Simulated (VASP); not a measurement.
# LaTl (Pm-3m) in VASP: single point with PBEsol

Aim: the single point of LaTl with PBEsol.

Everything below comes from runs of VASP 6.6.1. Logs are shortened: lines on timing, memory, paths and dates and some standing lists are left out, and cuts for length are marked.

## (1) The cell of the first run

It takes space group Pm-3m (No. 221, cubic). The conventional cell has a = 3.936 Å, b = 3.936 Å, c = 3.936 Å, α = 90.00°, β = 90.00°, γ = 90.00°. Within 4.5 Å of La (site symmetry m-3m) lie 8 Tl at 3.41 Å and 6 La at 3.94 Å. Tl (site symmetry m-3m) has 8 La at 3.41 Å and 6 Tl at 3.94 Å within 4.5 Å.

## (2) Single point, PBEsol

File POSCAR:

```
LaTl
1.0
    3.9360000000      0.0000000000      0.0000000000
    0.0000000000      3.9360000000      0.0000000000
    0.0000000000      0.0000000000      3.9360000000
La Tl
1 1
Direct
    0.0000000000      0.0000000000      0.0000000000
    0.5000000000      0.5000000000      0.5000000000
```

File INCAR.step1:

```
PREC = Accurate
ENCUT = 400
EDIFF = 1E-6
ISMEAR = 0
SIGMA = 0.05
LREAL = False
LASPH = True
NELM = 200
ALGO = Normal
ISIF = 2
LWAVE = False
LCHARG = True
LMAXMIX = 6
GGA = PS
NBANDS = 19
GGA_COMPAT = False
NEDOS = 2001
LORBIT = 11
```

File KPOINTS.step1:

```
regular mesh
0
Gamma
  8 8 8
```

File INCAR.step2:

```
PREC = Accurate
ENCUT = 400
EDIFF = 1E-6
ISMEAR = -5
SIGMA = 0.05
LREAL = False
LASPH = True
NELM = 200
ALGO = Normal
ISIF = 2
LWAVE = False
LCHARG = False
LMAXMIX = 6
GGA = PS
LORBIT = 11
NBANDS = 19
NEDOS = 1001
ICHARG = 11
GGA_COMPAT = False
```

File KPOINTS.step2:

```
regular mesh
0
Gamma
  12 12 12
```

Potentials or basis: VASP PAW PBE potentials, release 64 (La, Tl_d).

Run with:

```bash
$ cat potpaw_PBE.64/La/POTCAR potpaw_PBE.64/Tl_d/POTCAR > POTCAR
$ cp INCAR.step1 INCAR
$ cp KPOINTS.step1 KPOINTS
$ mpirun -np 1 vasp_std > vasp.out
$ cp INCAR.step2 INCAR
$ cp KPOINTS.step2 KPOINTS
$ mpirun -np 1 vasp_std > vasp.out
```

OUTCAR:

```text
PREC = Accurate
   ENCUT = 400
   EDIFF = 1E-6
   ISMEAR = -5
   LREAL = False
   LASPH = True
   NELM = 200
   ISIF = 2
   GGA = PS
   LORBIT = 11
   ICHARG = 11

 ion  position               nearest neighbor table
   1  0.000  0.000  0.000-   2 3.41   2 3.41   2 3.41   2 3.41   2 3.41   2 3.41   2 3.41   2 3.41

   2  0.500  0.500  0.500-   1 3.41   1 3.41   1 3.41   1 3.41   1 3.41   1 3.41   1 3.41   1 3.41

  LATTYP: Found a simple cubic cell.
 ALAT       =     3.9360000000

  Lattice vectors:

 A1 = (   3.9360000000,   0.0000000000,   0.0000000000)
 A2 = (   0.0000000000,   3.9360000000,   0.0000000000)
 A3 = (   0.0000000000,   0.0000000000,   3.9360000000)

Analysis of symmetry for initial positions (statically):
=====================================================================
 Subroutine PRICEL returns:
 Original cell was already a primitive cell.

 Routine SETGRP: Setting up the symmetry group for a
 simple cubic supercell.

 Subroutine GETGRP returns: Found 48 space group operations
 (whereof 48 operations were pure point group operations)
 out of a pool of 48 trial point group operations.

The static configuration has the point symmetry O_h .

Analysis of symmetry for dynamics (positions and initial velocities):
=====================================================================
 Subroutine PRICEL returns:
 Original cell was already a primitive cell.

 Routine SETGRP: Setting up the symmetry group for a
 simple cubic supercell.

 Subroutine GETGRP returns: Found 48 space group operations
 (whereof 48 operations were pure point group operations)
 out of a pool of 48 trial point group operations.

The dynamic configuration has the point symmetry O_h .

 Subroutine INISYM returns: Found 48 space group operations
 (whereof 48 operations are pure point group operations),
 and found     1 'primitive' translations

----------------------------------------------------------------------------------------

                                     Primitive cell

  volume of cell :      60.9769

  direct lattice vectors                    reciprocal lattice vectors
     3.936000000  0.000000000  0.000000000     0.254065041  0.000000000  0.000000000
     0.000000000  3.936000000  0.000000000     0.000000000  0.254065041  0.000000000
     0.000000000  0.000000000  3.936000000     0.000000000  0.000000000  0.254065041

  length of vectors
     3.936000000  3.936000000  3.936000000     0.254065041  0.254065041  0.254065041

  position of ions in fractional coordinates (direct lattice)
     0.000000000  0.000000000  0.000000000
     0.500000000  0.500000000  0.500000000

  ion indices of the primitive-cell ions
   primitive index   ion index
                 1           1
                 2           2

----------------------------------------------------------------------------------------

 KPOINTS: regular mesh

Automatic generation of k-mesh.
 Grid dimensions read from file:
 generate k-points for:   12   12   12

 Generating k-lattice:

  Cartesian coordinates                     Fractional coordinates (reciprocal lattice)
     0.021172087  0.000000000  0.000000000     0.083333333  0.000000000  0.000000000
     0.000000000  0.021172087  0.000000000     0.000000000  0.083333333  0.000000000
     0.000000000  0.000000000  0.021172087     0.000000000  0.000000000  0.083333333

  Length of vectors
     0.021172087  0.021172087  0.021172087

  Shift w.r.t. Gamma in fractional coordinates (k-lattice)
     0.000000000  0.000000000  0.000000000

 TETIRR: Found    854 inequivalent tetrahedra from    10368

 Subroutine IBZKPT returns following result:
 ===========================================

 Found     84 irreducible k-points:

 Following reciprocal coordinates:
            Coordinates               Weight
  0.000000  0.000000  0.000000      1.000000
  0.083333  0.000000  0.000000      6.000000
  0.166667  0.000000  0.000000      6.000000
  0.250000  0.000000  0.000000      6.000000
  0.333333  0.000000  0.000000      6.000000
  0.416667  0.000000  0.000000      6.000000
[... 16 lines left out ...]
  0.333333  0.333333  0.000000     12.000000
  0.416667  0.333333  0.000000     24.000000
 [... further k-points ...]
   k-points           NKPTS =     84   k-points in BZ     NKDIM =     84   number of bands    NBANDS=     19
   number of dos      NEDOS =   1001   number of ions     NIONS =      2
   total plane-waves  NPLWV =  21952
   dimension x,y,z NGX =    28 NGY =   28 NGZ =   28
   dimension x,y,z NGXF=    56 NGYF=   56 NGZF=   56
   ions per type =               1   1
   NGX,Y,Z   is equivalent  to a cutoff of  11.83, 11.83, 11.83 a.u.
   NGXF,Y,Z  is equivalent  to a cutoff of  23.65, 23.65, 23.65 a.u.
 SYSTEM =  unknown system
   PREC   = accura    normal or accurate (medium, high low for compatibility)
   ISTART =      0    job   : 0-new  1-cont  2-samecut
   ICHARG =     11    charge: 1-file 2-atom 10-const
   ISPIN  =      1    spin polarized calculation?
   LNONCOLLINEAR =      F non collinear calculations
   LSORBIT =      F    spin-orbit coupling
   LASPH  =      T    aspherical Exc in radial PAW
   ENCUT  =  400.0 eV  29.40 Ry    5.42 a.u.   6.42  6.42  6.42*2*pi/ulx,y,z
   NELM   =    200;   NELMIN=  2; NELMDL=  0     # of ELM steps
   EDIFF  = 0.1E-05   stopping-criterion for ELM
   LREAL  =      F    real-space projection
   EDIFFG = 0.1E-04   stopping-criterion for IOM
   NSW    =      0    number of steps for IOM
   IBRION =     -1    ionic relax: 0-MD 1-quasi-New 2-CG
   NFREE  =      0    steps in history (QN), initial steepest desc. (CG)
   ISIF   =      2    stress and relaxation
   ISYM   =      2    0-nonsym 1-usesym 2-fastsym
   POTIM  = 0.5000    time-step for ionic-motion
   TEBEG  =    0.0;   TEEND  =   0.0 temperature during run
   PSTRESS=    0.0 pullay stress
   NELECT =      24.0000    total number of electrons
   NUPDOWN=      -1.0000    fix difference up-down
   EMIN   =  10.00;   EMAX   =-10.00  energy-range for DOS
   EFERMI =   0.00;   METHOD = LEGACY
   ISMEAR =    -5;   SIGMA  =   0.05  broadening in eV -4-tet -1-fermi 0-gaus
   EFERMI_NEDOS =   21; number of points for ismear=-14 and -15
   IALGO  =     38    algorithm
   IMIX   =      4    mixing-type and parameters
     AMIX     =   0.40;   BMIX     =  1.00
     AMIX_MAG =   1.60;   BMIX_MAG =  1.00
  volume/ion in A,a.u.               =      30.49       205.75
  Fermi-wavevector in a.u.,A,eV,Ry     =   1.199748  2.267196 19.584172  1.439396
  Thomas-Fermi vector in A             =   2.335603
   LORBIT       =     11    0 simple, 1 ext, 2 COOP (PROOUT), +10 PAW based schemes
   GGA     = PS    functional components
   LHFCALC =     F    Hartree Fock is set to
   AEXX    =    0.0000 exact exchange contribution
   IVDW    =     0    specifies the selected vdW correction
   LEPSILON=     F    determine dielectric tensor
   LRPA    =     F    only Hartree local field effects (RPA)
 non-spin polarized calculation
 Fermi weights with tetrahedron method with Bloechl corrections
  energy-cutoff  :      400.00
  volume of cell :       60.98
 maximum number of plane-waves:      1141
 NGX is ok and might be reduce to    28

 number of electron      24.0000008 magnetization

 Free energy of the ion-electron system (eV)
  ---------------------------------------------------
  ext. energy  EPLUGINS =         0.00000000
  ---------------------------------------------------
  free energy    TOTEN  =        -8.90047743 eV

  energy without entropy =       -8.90047743  energy(sigma->0) =       -8.90047743

 E-fermi :   7.8907     XC(G=0): -10.3261

 val. band max:        7.8836615436   @ k =   0.3333   0.1667   0.0000
 cond. band min:       7.8724492197   @ k =   0.5000   0.0000   0.0000
 fundamental gap:     -0.0112123239
 Fermi energy:         7.8907498362

 k-point     1 :       0.0000    0.0000    0.0000
  band No.  band energies     occupation
      1     -25.0101      2.00000
      2      -8.4874      2.00000
      3      -8.4874      2.00000
      4      -8.4874      2.00000
      5      -3.4484      2.00000
      6      -3.4484      2.00000
[... 11 lines left out ...]
     18       9.6865      0.00000
     19       9.8807      0.00000

 k-point     2 :       0.0833    0.0000    0.0000
  band No.  band energies     occupation
      1     -25.0074      2.00000
      2      -8.5318      2.00000
      3      -8.4856      2.00000
      4      -8.4856      2.00000
      5      -3.4464      2.00000
      6      -3.4327      2.00000
[... 11 lines left out ...]
     18       9.6909      0.00000
     19       9.8802      0.00000

 k-point     3 :       0.1667    0.0000    0.0000
  band No.  band energies     occupation
      1     -25.0001      2.00000
      2      -8.6498      2.00000
      3      -8.4808      2.00000
      4      -8.4808      2.00000
      5      -3.4412      2.00000
      6      -3.3901      2.00000
[... 11 lines left out ...]
     18       9.7053      0.00000
     19       9.8789      0.00000

 k-point     4 :       0.2500    0.0000    0.0000
  band No.  band energies     occupation
      1     -24.9900      2.00000
      2      -8.8042      2.00000
      3      -8.4741      2.00000
      4      -8.4741      2.00000
      5      -3.4340      2.00000
      6      -3.3322      2.00000
[... 407 lines left out ...]
     18       9.8737      0.00000
     19       9.9944      0.00000

 k-point    23 :       0.3333    0.3333    0.0000
  band No.  band energies     occupation
      1     -24.9518      2.00000
      2      -8.8842      2.00000
      3      -8.8408      2.00000
      4      -8.4177      2.00000
      5      -3.3853      2.00000
      6      -3.3609      2.00000
[... 11 lines left out ...]
     18       9.9057      0.00000
     19       9.9126      0.00000

 k-point    24 :       0.4167    0.3333    0.0000
  band No.  band energies     occupation
      1     -24.9448      2.00000
      2      -8.9546      2.00000
      3      -8.8390      2.00000
      4      -8.4054      2.00000
      5      -3.4018      2.00000
      6      -3.3644      2.00000
[... 11 lines left out ...]
     18       9.9515      0.00000
     19       9.9742      0.00000

 [... further k-points ...]

------------------------ aborting loop because EDIFF is reached ----------------------------------------

  FORCE on cell =-STRESS in cart. coord.  units (eV):
  Direction    XX          YY          ZZ          XY          YZ          ZX
  --------------------------------------------------------------------------------------
  -------------------------------------------------------------------------------------
  Total       -0.2731966     -0.2731966     -0.2731966      0.0000000     -0.0000000      0.0000000
  in kB       -7.1782831     -7.1782831     -7.1782831      0.0000000     -0.0000000      0.0000000
  external PRESSURE =      -7.1782831 kB  Pullay stress =       0.0000000 kB

 VOLUME and BASIS-vectors are now :
 -----------------------------------------------------------------------------
  energy-cutoff  :      400.00
  volume of cell :       60.98
      direct lattice vectors                 reciprocal lattice vectors
     3.936000000  0.000000000  0.000000000     0.254065041  0.000000000  0.000000000
     0.000000000  3.936000000  0.000000000     0.000000000  0.254065041  0.000000000
     0.000000000  0.000000000  3.936000000     0.000000000  0.000000000  0.254065041

 POSITION                                       TOTAL-FORCE (eV/Angst)
 -----------------------------------------------------------------------------------
      0.00000      0.00000      0.00000         0.000000      0.000000      0.000000
      1.96800      1.96800      1.96800         0.000000      0.000000      0.000000
 -----------------------------------------------------------------------------------
    total drift:                                0.000000      0.000000      0.000000

  FREE ENERGIE OF THE ION-ELECTRON SYSTEM (eV)
  ---------------------------------------------------
  free  energy   TOTEN  =        -8.9004774331 eV

  energy  without entropy=       -8.9004774331  energy(sigma->0) =       -8.90047743

 total charge

# of ion       s       p       d       f       tot
--------------------------------------------------
    1        2.044   5.604   0.770   0.099   8.516
    2        1.085   0.637   9.605   0.000  11.327
--------------------------------------------------
tot          3.129   6.241  10.375   0.099  19.843
```

Wall time 46 s (1 thread of Intel Xeon 8481C, shared host); peak memory 0.22 GiB.

What came out:

* Valence electrons inside the program's atomic spheres: La 8.52; Tl 11.33

Levels at points of the mesh, in eV from the Fermi level:
```tsv
k point	band 10	band 11	band 12	band 13	band 14	band 15
(0.00, 0.00, 0.00)	-7.98	-0.25	-0.25	1.50	1.50	1.50
(0.50, 0.00, 0.00)	-6.03	-3.10	-0.02	0.59	0.59	1.62
(0.50, 0.50, 0.00)	-6.28	-0.40	-0.40	0.26	1.55	1.75
(0.50, 0.50, 0.50)	-4.69	-2.41	-2.41	-2.41	1.82	1.82
```

Caveat: the PAW data sets were made with another functional, which shifts forces and pressure a little; spin-orbit coupling is left out, which moves the levels of the heavy elements.
